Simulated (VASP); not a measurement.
# FeP: structure and properties in VASP, part 3 of 4

What structure and properties does rev-vdW-DF2 + U give FeP, and how near are they to the measured ones? The start is a cell from a database of measured crystal structures.

VASP 6.6.1; rev-vdW-DF2, DFT+U (Fe d 3 eV), spin-polarised from a ferromagnetic start; plane waves and PAW (Fe, P).

Still holding for the runs below: A U on the itinerant d states of such a compound is hard to justify; it moves the bands at the Fermi level and favours large moments.

Still holding for the runs below: The magnetic state follows from one typed start and may not be the lowest. Experiment finds antiferromagnetic order in this phase (below 120 K, arxiv:2003.10968), so this ferromagnetic run describes another state. The k-mesh is coarse for a metal.

So far. Step 2 (Relaxing cell and atoms (rev-vdW-DF2 + U)): It ends with a largest force of 0.010 eV/Å and a pressure of 0.06 GPa. The volume lies -4.3 % from that of the database's start, which holds the thermal and zero-point expansion of its experiment. The relaxed cell has a, b, c = 5.160, 3.025, 5.700 Å (conventional setting).

**3. Second relaxation**

The basis stayed that of the start cell while the cell moved. A rerun from the cell reached resets it; the error of the finite cutoff stays.

File INCAR:

```
SYSTEM = FeP
PREC = Accurate
ENCUT = 400
EDIFF = 1E-06
NELM = 100
ISMEAR = 0
SIGMA = 0.05
LREAL = .FALSE.
ALGO = Normal
GGA = MK
AGGAC = 0
LUSE_VDW = .TRUE.
PARAM1 = 0.1234
PARAM2 = 0.711357
ZAB_VDW = -1.8867
LASPH = .TRUE.
NBANDS = 45
ISPIN = 2
MAGMOM = 3 3 3 3 0 0 0 0
LDAU = .TRUE.
LDAUTYPE = 2
LDAUL = 2 -1
LDAUU = 3 0
LDAUJ = 0 0
LDAUPRINT = 1
LMAXMIX = 4
LORBIT = 11
LWAVE = .FALSE.
LCHARG = .FALSE.
KPAR = 4
IBRION = 2
NSW = 60
ISIF = 3
EDIFFG = -0.01
```

File POSCAR:

```
FeP
1.0
    5.1598368185      0.0000000000      0.0000000000
    0.0000000000      3.0254275976      0.0000000000
    0.0000000000      0.0000000000      5.6999548641
Fe P
4 4
Direct
    0.9988098479      0.7500000000      0.2005749968
    0.0011901521      0.2500000000      0.7994250032
    0.5011901521      0.2500000000      0.7005749968
    0.4988098479      0.7500000000      0.2994250032
    0.8091848801      0.7500000000      0.5678822082
    0.1908151199      0.2500000000      0.4321177918
    0.6908151199      0.2500000000      0.0678822082
    0.3091848801      0.7500000000      0.9321177918
```

File KPOINTS:

```
Automatic mesh
0
Gamma
4 6 4
0 0 0
```

The projector-augmented-wave data sets are Fe and P (PBE family, release 64).

Started as:

```console
> mpirun -np 4 vasp_std
```

The log of the run:

```text
[banner, memory and clock lines left out]
running    4 mpi-ranks, on    1 nodes
 distrk:  each k-point on    1 cores,    4 groups
 distr:  one band on    1 cores,    1 groups

 POSCAR found type information on POSCAR FeP
 POSCAR found :  2 types and       8 ions
 [... a notice as in an earlier step ...]

 [... a notice as in an earlier step ...]

 LDA part: xc-table for (Slater+PW92), standard interpolation
 POSCAR, INCAR and KPOINTS ok, starting setup
 FFT: planning ... GRIDC
 FFT: planning ... GRID_SOFT
 FFT: planning ... GRID
 WAVECAR not read
 entering main loop
       N       E                     dE             d eps       ncg     rms          rms(c)
DAV:   1     0.395553240402E+03    0.39555E+03   -0.17727E+04  6480   0.107E+03
DAV:   2    -0.876893063110E+00   -0.39643E+03   -0.36896E+03  6540   0.290E+02
DAV:   3    -0.367130650078E+02   -0.35836E+02   -0.33568E+02  7349   0.101E+02
DAV:   4    -0.381760577257E+02   -0.14630E+01   -0.14453E+01  8391   0.199E+01
DAV:   5    -0.382210456176E+02   -0.44988E-01   -0.44949E-01  8241   0.321E+00    0.363E+01
DAV:   6    -0.408679726486E+02   -0.26469E+01   -0.46689E+01  8377   0.969E+01    0.264E+01
DAV:   7    -0.341596570263E+02    0.67083E+01   -0.24702E+01  7615   0.762E+01    0.124E+01
DAV:   8    -0.343949561806E+02   -0.23530E+00   -0.22006E+00  8764   0.849E+00    0.536E+00
DAV:   9    -0.344054481693E+02   -0.10492E-01   -0.21500E-01  9181   0.505E+00    0.147E+00
DAV:  10    -0.344330020073E+02   -0.27554E-01   -0.55522E-02  8953   0.200E+00    0.109E+00
DAV:  11    -0.344598187342E+02   -0.26817E-01   -0.19742E-02  9610   0.114E+00    0.114E+00
DAV:  12    -0.344633963686E+02   -0.35776E-02   -0.48017E-03  7936   0.515E-01    0.115E+00
DAV:  13    -0.344562683611E+02    0.71280E-02   -0.84121E-04 10168   0.363E-01    0.116E+00
DAV:  14    -0.344502332716E+02    0.60351E-02   -0.94156E-04 10648   0.290E-01    0.109E+00
DAV:  15    -0.344020506698E+02    0.48183E-01   -0.79275E-02 10777   0.329E+00    0.129E+00
DAV:  16    -0.343961657487E+02    0.58849E-02   -0.18517E-02  8709   0.813E-01    0.145E+00
DAV:  17    -0.344322678183E+02   -0.36102E-01   -0.22270E-02 10306   0.209E+00    0.605E-01
DAV:  18    -0.344731113083E+02   -0.40843E-01   -0.62599E-02 10858   0.276E+00    0.119E+00
DAV:  19    -0.345363047413E+02   -0.63193E-01   -0.58146E-02 10461   0.222E+00    0.160E+00
DAV:  20    -0.345425372335E+02   -0.62325E-02   -0.10870E-02  7516   0.737E-01    0.163E+00
DAV:  21    -0.345415450713E+02    0.99216E-03   -0.20913E-04  8405   0.109E-01    0.163E+00
DAV:  22    -0.345435281993E+02   -0.19831E-02   -0.82608E-05 10573   0.835E-02    0.163E+00
DAV:  23    -0.345543825938E+02   -0.10854E-01   -0.16664E-03 10884   0.344E-01    0.161E+00
DAV:  24    -0.345483482047E+02    0.60344E-02   -0.43793E-04 10228   0.209E-01    0.163E+00
DAV:  25    -0.345555921664E+02   -0.72440E-02   -0.49785E-04 11077   0.221E-01    0.160E+00
DAV:  26    -0.345644232935E+02   -0.88311E-02   -0.11705E-03 10658   0.278E-01    0.160E+00
DAV:  27    -0.345617123230E+02    0.27110E-02   -0.15876E-04  9009   0.141E-01    0.161E+00
DAV:  28    -0.345542487613E+02    0.74636E-02   -0.74610E-04 10756   0.226E-01    0.162E+00
DAV:  29    -0.346061321513E+02   -0.51883E-01   -0.34477E-02 10754   0.171E+00    0.125E+00
DAV:  30    -0.346139360015E+02   -0.78039E-02   -0.55499E-03  9434   0.460E-01    0.116E+00
[...]
DAV:  34    -0.346392806448E+02   -0.33237E-02   -0.22196E-03 10052   0.493E-01    0.660E-01
DAV:  35    -0.346183933507E+02    0.20887E-01   -0.56610E-02 10831   0.282E+00    0.111E+00
DAV:  36    -0.346360997762E+02   -0.17706E-01   -0.98014E-03  9519   0.107E+00    0.654E-01
DAV:  37    -0.346449843312E+02   -0.88846E-02   -0.17434E-02 11035   0.141E+00    0.238E-01
DAV:  38    -0.346421210603E+02    0.28633E-02   -0.72486E-03  9588   0.634E-01    0.444E-01
DAV:  39    -0.346395150326E+02    0.26060E-02   -0.14343E-03  9368   0.302E-01    0.564E-01
DAV:  40    -0.346455195282E+02   -0.60045E-02   -0.34312E-03 10494   0.772E-01    0.168E-01
DAV:  41    -0.346453221779E+02    0.19735E-03   -0.52732E-04  8695   0.176E-01    0.195E-01
DAV:  42    -0.346461787784E+02   -0.85660E-03   -0.11758E-03 10773   0.413E-01    0.428E-02
DAV:  43    -0.346461517705E+02    0.27008E-04   -0.31136E-04  9416   0.110E-01    0.570E-02
DAV:  44    -0.346462046578E+02   -0.52887E-04   -0.47865E-05  9719   0.962E-02    0.255E-02
DAV:  45    -0.346462048092E+02   -0.15133E-06   -0.70061E-06  7275   0.254E-02
   1 F= -.34646205E+02 E0= -.34645180E+02  d E =-.346462E+02  mag=     2.0401
 curvature:   0.00 expect dE= 0.000E+00 dE for cont linesearch  0.000E+00
 trial: gam= 0.00000 g(F)=  0.300E-04 g(S)=  0.109E-04 ort = 0.000E+00 (trialstep = 0.100E+01)
 search vector abs. value=  0.409E-04
 reached required accuracy - stopping structural energy minimisation
```

Run time: 4.1 min. Hardware: 4 MPI ranks of AMD EPYC 7R43, shared host; peak memory 1.8 GiB; 16 min of CPU time.

OUTCAR, selected parts (step 3):

```text
  LATTYP: Found a simple orthorhombic cell.
 ALAT       =     3.0254275976
 B/A-ratio  =     1.7054901008
 C/A-ratio  =     1.8840162854

 Found     36 irreducible k-points:

   ENCUT  =  400.0 eV  29.40 Ry    5.42 a.u.   8.41  4.93  9.30*2*pi/ulx,y,z

   NELECT =      52.0000    total number of electrons

atom =   1  type =  1  l = 2

 onsite density matrix

spin component  1

  0.7711 -0.0728 -0.0000 -0.0000 -0.0000
 -0.0728  0.6898  0.0000  0.0000 -0.0000
 -0.0000  0.0000  0.7168  0.0431  0.1183
 -0.0000  0.0000  0.0431  0.7468  0.0500
 -0.0000 -0.0000  0.1183  0.0500  0.7503

spin component  2

  0.7565 -0.0850  0.0000 -0.0000 -0.0000
 -0.0850  0.6486  0.0000 -0.0000 -0.0000
  0.0000  0.0000  0.5939  0.0458 -0.1034
 -0.0000 -0.0000  0.0458  0.7350  0.0031
 -0.0000 -0.0000 -0.1034  0.0031  0.3511

 occupancies and eigenvectors

  o =  0.3122  v =  0.0000  0.0000  0.0000  0.0000  0.0000  0.0000  0.0000 -0.3506  0.0448 -0.9354      0.0000  0.0000  0.0000  0.0000  0.0000  0.0000  0.0000  0.0000  0.0000  0.0000
  o =  0.6019  v =  0.0000  0.0000  0.0000  0.0000  0.0000  0.4817  0.8763 -0.0000  0.0000  0.0000      0.0000  0.0000  0.0000  0.0000  0.0000  0.0000  0.0000  0.0000  0.0000  0.0000
  o =  0.6141  v =  0.0000  0.0000 -0.7547 -0.0019  0.6561  0.0000  0.0000  0.0000  0.0000  0.0000      0.0000  0.0000  0.0000  0.0000  0.0000  0.0000  0.0000  0.0000  0.0000  0.0000
  o =  0.6172  v =  0.0000  0.0000  0.0000  0.0000  0.0000  0.0000 -0.0000 -0.8778  0.3324  0.3450      0.0000  0.0000  0.0000  0.0000  0.0000  0.0000  0.0000  0.0000  0.0000  0.0000
  o =  0.6471  v =  0.5065  0.8623  0.0000  0.0000  0.0000  0.0000  0.0000  0.0000  0.0000  0.0000      0.0000  0.0000  0.0000  0.0000  0.0000  0.0000  0.0000  0.0000  0.0000  0.0000
  o =  0.7152  v =  0.0000 -0.0000  0.2847 -0.9019  0.3248  0.0000  0.0000  0.0000  0.0000  0.0000      0.0000  0.0000  0.0000  0.0000  0.0000  0.0000  0.0000  0.0000  0.0000  0.0000
  o =  0.7506  v =  0.0000  0.0000  0.0000  0.0000  0.0000  0.0000 -0.0000 -0.3264 -0.9421  0.0772      0.0000  0.0000  0.0000  0.0000  0.0000  0.0000  0.0000  0.0000  0.0000  0.0000
  o =  0.8033  v =  0.0000  0.0000  0.0000  0.0000  0.0000 -0.8763  0.4817 -0.0000  0.0000  0.0000      0.0000  0.0000  0.0000  0.0000  0.0000  0.0000  0.0000  0.0000  0.0000  0.0000
  o =  0.8139  v = -0.8623  0.5065  0.0000  0.0000  0.0000  0.0000  0.0000  0.0000  0.0000  0.0000      0.0000  0.0000  0.0000  0.0000  0.0000  0.0000  0.0000  0.0000  0.0000  0.0000
  o =  0.8846  v =  0.0000 -0.0000  0.5911  0.4319  0.6812  0.0000  0.0000  0.0000  0.0000  0.0000      0.0000  0.0000  0.0000  0.0000  0.0000  0.0000  0.0000  0.0000  0.0000  0.0000

atom =   2  type =  1  l = 2

 onsite density matrix

spin component  1

  0.7711 -0.0728 -0.0000 -0.0000 -0.0000
 -0.0728  0.6898  0.0000 -0.0000 -0.0000
 -0.0000  0.0000  0.7168  0.0431  0.1183
 -0.0000 -0.0000  0.0431  0.7468  0.0500
 -0.0000 -0.0000  0.1183  0.0500  0.7503

spin component  2

  0.7565 -0.0850  0.0000 -0.0000 -0.0000
 -0.0850  0.6486  0.0000  0.0000 -0.0000
  0.0000  0.0000  0.5939  0.0458 -0.1034
 -0.0000  0.0000  0.0458  0.7350  0.0031
 -0.0000 -0.0000 -0.1034  0.0031  0.3511

 occupancies and eigenvectors

  o =  0.3122  v =  0.0000  0.0000  0.0000  0.0000  0.0000  0.0000 -0.0000  0.3506 -0.0448  0.9354      0.0000  0.0000  0.0000  0.0000  0.0000  0.0000  0.0000  0.0000  0.0000  0.0000
  o =  0.6019  v =  0.0000  0.0000  0.0000  0.0000  0.0000  0.4817  0.8763 -0.0000  0.0000  0.0000      0.0000  0.0000  0.0000  0.0000  0.0000  0.0000  0.0000  0.0000  0.0000  0.0000
  o =  0.6141  v =  0.0000  0.0000 -0.7547 -0.0019  0.6561  0.0000  0.0000  0.0000  0.0000  0.0000      0.0000  0.0000  0.0000  0.0000  0.0000  0.0000  0.0000  0.0000  0.0000  0.0000
  o =  0.6172  v =  0.0000  0.0000  0.0000  0.0000  0.0000  0.0000 -0.0000 -0.8778  0.3324  0.3450      0.0000  0.0000  0.0000  0.0000  0.0000  0.0000  0.0000  0.0000  0.0000  0.0000
  o =  0.6471  v =  0.5065  0.8623  0.0000  0.0000  0.0000  0.0000  0.0000  0.0000  0.0000  0.0000      0.0000  0.0000  0.0000  0.0000  0.0000  0.0000  0.0000  0.0000  0.0000  0.0000
  o =  0.7152  v =  0.0000 -0.0000  0.2847 -0.9019  0.3248  0.0000  0.0000  0.0000  0.0000  0.0000      0.0000  0.0000  0.0000  0.0000  0.0000  0.0000  0.0000  0.0000  0.0000  0.0000
  o =  0.7506  v =  0.0000  0.0000  0.0000  0.0000  0.0000  0.0000  0.0000  0.3264  0.9421 -0.0772      0.0000  0.0000  0.0000  0.0000  0.0000  0.0000  0.0000  0.0000  0.0000  0.0000
  o =  0.8033  v =  0.0000  0.0000  0.0000  0.0000  0.0000 -0.8763  0.4817 -0.0000  0.0000  0.0000      0.0000  0.0000  0.0000  0.0000  0.0000  0.0000  0.0000  0.0000  0.0000  0.0000
  o =  0.8139  v = -0.8623  0.5065  0.0000  0.0000  0.0000  0.0000  0.0000  0.0000  0.0000  0.0000      0.0000  0.0000  0.0000  0.0000  0.0000  0.0000  0.0000  0.0000  0.0000  0.0000
  o =  0.8846  v =  0.0000 -0.0000  0.5911  0.4319  0.6812  0.0000  0.0000  0.0000  0.0000  0.0000      0.0000  0.0000  0.0000  0.0000  0.0000  0.0000  0.0000  0.0000  0.0000  0.0000

atom =   3  type =  1  l = 2

 onsite density matrix

spin component  1

  0.7711  0.0728 -0.0000  0.0000  0.0000
  0.0728  0.6898  0.0000 -0.0000 -0.0000
 -0.0000  0.0000  0.7168 -0.0431  0.1183
  0.0000 -0.0000 -0.0431  0.7468 -0.0500
  0.0000 -0.0000  0.1183 -0.0500  0.7503

spin component  2

[...]
o =  0.6141  v =  0.0000 -0.0000 -0.7547  0.0019  0.6561  0.0000  0.0000  0.0000  0.0000  0.0000      0.0000  0.0000  0.0000  0.0000  0.0000  0.0000  0.0000  0.0000  0.0000  0.0000
  o =  0.6172  v =  0.0000  0.0000  0.0000  0.0000  0.0000  0.0000  0.0000 -0.8778 -0.3324  0.3450      0.0000  0.0000  0.0000  0.0000  0.0000  0.0000  0.0000  0.0000  0.0000  0.0000
  o =  0.6471  v = -0.5065  0.8623 -0.0000  0.0000  0.0000  0.0000  0.0000  0.0000  0.0000  0.0000      0.0000  0.0000  0.0000  0.0000  0.0000  0.0000  0.0000  0.0000  0.0000  0.0000
  o =  0.7152  v =  0.0000 -0.0000  0.2847  0.9019  0.3248  0.0000  0.0000  0.0000  0.0000  0.0000      0.0000  0.0000  0.0000  0.0000  0.0000  0.0000  0.0000  0.0000  0.0000  0.0000
  o =  0.7506  v =  0.0000  0.0000  0.0000  0.0000  0.0000  0.0000 -0.0000 -0.3264  0.9421  0.0772      0.0000  0.0000  0.0000  0.0000  0.0000  0.0000  0.0000  0.0000  0.0000  0.0000
  o =  0.8033  v =  0.0000  0.0000  0.0000  0.0000  0.0000 -0.8763 -0.4817 -0.0000 -0.0000  0.0000      0.0000  0.0000  0.0000  0.0000  0.0000  0.0000  0.0000  0.0000  0.0000  0.0000
  o =  0.8139  v = -0.8623 -0.5065  0.0000 -0.0000 -0.0000  0.0000  0.0000  0.0000  0.0000  0.0000      0.0000  0.0000  0.0000  0.0000  0.0000  0.0000  0.0000  0.0000  0.0000  0.0000
  o =  0.8846  v =  0.0000  0.0000  0.5911 -0.4319  0.6812  0.0000  0.0000  0.0000  0.0000  0.0000      0.0000  0.0000  0.0000  0.0000  0.0000  0.0000  0.0000  0.0000  0.0000  0.0000

 E-fermi :   9.5129

 spin component 1
 k-point     1 :       0.0000    0.0000    0.0000
  band No.  band energies     occupation
    ...
     23       8.3336      1.00000
     24       8.3858      1.00000
     25       8.4837      1.00000
     26       8.8179      1.00000
     27       8.8286      1.00000
     28       9.7867      0.00000
     29      10.8980      0.00000
     30      11.0197      0.00000
     31      12.6016      0.00000
     32      12.8452      0.00000
    ...

 k-point     2 :       0.2500    0.0000    0.0000
  band No.  band energies     occupation
    ...
     22       8.0359      1.00000
     23       8.3301      1.00000
     24       8.4275      1.00000
     25       8.5715      1.00000
     26       8.8272      1.00000
     27       9.7767      0.00000
     28       9.8764      0.00000
     29      11.3293      0.00000
     30      11.6383      0.00000
     31      11.6428      0.00000
    ...

 k-point     3 :       0.5000    0.0000    0.0000
  band No.  band energies     occupation
    ...
     22       7.6288      1.00000
     23       8.5202      1.00000
     24       8.5202      1.00000
     25       8.6293      1.00000
     26       8.6293      1.00000
     27      10.3425      0.00000
     28      10.3425      0.00000
     29      11.2902      0.00000
     30      11.2902      0.00000
     31      12.1607      0.00000
    ...

 k-point     4 :       0.0000    0.1667    0.0000
  band No.  band energies     occupation
    ...
     23       8.2658      1.00000
     24       8.2998      1.00000
     25       8.6052      1.00000
     26       8.7102      1.00000
     27       8.8209      1.00000
     28       9.8975      0.00000
     29      10.7556      0.00000
     30      11.2182      0.00000
     31      11.4173      0.00000
     32      11.5614      0.00000
    ...

Total vdW correction in eV:      6.3035703

  Total        0.0063234      0.0141235      0.0396067     -0.0000000      0.0000000      0.0000000
  in kB        0.1138582      0.2543069      0.7131572     -0.0000000      0.0000000      0.0000000
  external PRESSURE =       0.3604408 kB  Pullay stress =       0.0000000 kB

  energy-cutoff  :      400.00
  volume of cell :       88.98
      direct lattice vectors                 reciprocal lattice vectors
     5.159836818  0.000000000  0.000000000     0.193804579  0.000000000  0.000000000
     0.000000000  3.025427598  0.000000000     0.000000000  0.330531790  0.000000000
     0.000000000  0.000000000  5.699954864     0.000000000  0.000000000  0.175439986

 POSITION                                       TOTAL-FORCE (eV/Angst)
 -----------------------------------------------------------------------------------
      5.15370      2.26907      1.14327         0.009498     -0.000000     -0.001611
      0.00614      0.75636      4.55669        -0.009498      0.000000      0.001611
      2.58606      0.75636      3.99325        -0.009498     -0.000000     -0.001611
      2.57378      2.26907      1.70671         0.009498      0.000000      0.001611
      4.17526      2.26907      3.23690        -0.005494     -0.000000     -0.005712
      0.98457      0.75636      2.46305         0.005494     -0.000000      0.005712
      3.56449      0.75636      0.38693         0.005494     -0.000000     -0.005712
      1.59534      2.26907      5.31303        -0.005494     -0.000000      0.005712
 -----------------------------------------------------------------------------------
    total drift:                                0.000000     -0.000000     -0.000000

  FREE ENERGIE OF THE ION-ELECTRON SYSTEM (eV)
  ---------------------------------------------------
  free  energy   TOTEN  =       -34.6462048092 eV

  energy  without entropy=      -34.6441545267  energy(sigma->0) =      -34.64517967

Total vdW correction in eV:      6.3034692

 total charge
# of ion       s       p       d       tot
------------------------------------------
    1        0.441   0.668   6.718   7.827
    2        0.441   0.668   6.718   7.827
    3        0.441   0.668   6.718   7.827
    4        0.441   0.668   6.718   7.827
    5        1.019   1.444   0.000   2.463
    6        1.019   1.444   0.000   2.463
    7        1.019   1.444   0.000   2.463
    8        1.019   1.444   0.000   2.463
--------------------------------------------------
tot          5.842   8.447  26.871  41.160

 magnetization (x)
# of ion       s       p       d       tot
------------------------------------------
    1        0.003  -0.004   0.590   0.588
    2        0.003  -0.004   0.590   0.588
    3        0.003  -0.004   0.590   0.588
    4        0.003  -0.004   0.590   0.588
    5       -0.005  -0.032   0.000  -0.037
    6       -0.005  -0.032   0.000  -0.037
    7       -0.005  -0.032   0.000  -0.037
    8       -0.005  -0.032   0.000  -0.037
--------------------------------------------------
tot         -0.010  -0.145   2.360   2.205

[... 6 parts as in an earlier step ...]

[... 10 further parts left out ...]
```

Little changed from the start: no atom moved by 0.005 Å and no cell edge by 0.1 %.

Numbers from this step:

```
Fermi energy                                      : 9.513 eV
pressure                                          : 0.03604 GPa
moment of the cell, from the last line of the log : 2.040 μB
SCF cycles over all ionic steps                   : 45
```

It ends with a largest force of 0.010 eV/Å and a pressure of 0.04 GPa. The volume moved by under 0.01 %: the run met its threshold at the first step.

(Part 3 of 4 ends here.)

[Lines on the potential files, build, host, timing and source positions are cut from VASP's logs without a mark.]

[Logs are printed without paths, hosts, clocks, repeated set-up lines and the standing remarks that a program may print on its own settings, such as how far it seeks lower states.]

[Hosts, paths, dates, database ids (printed as entryN), source tags and the programs' standing remarks are cut or masked in the printed files.]

[A measured line is paired with the nearest computed mode of its activity, which favours agreement.]

[In band tables of VASP the shares of atoms and orbitals are scaled to a sum of 1 inside the atoms' spheres.]
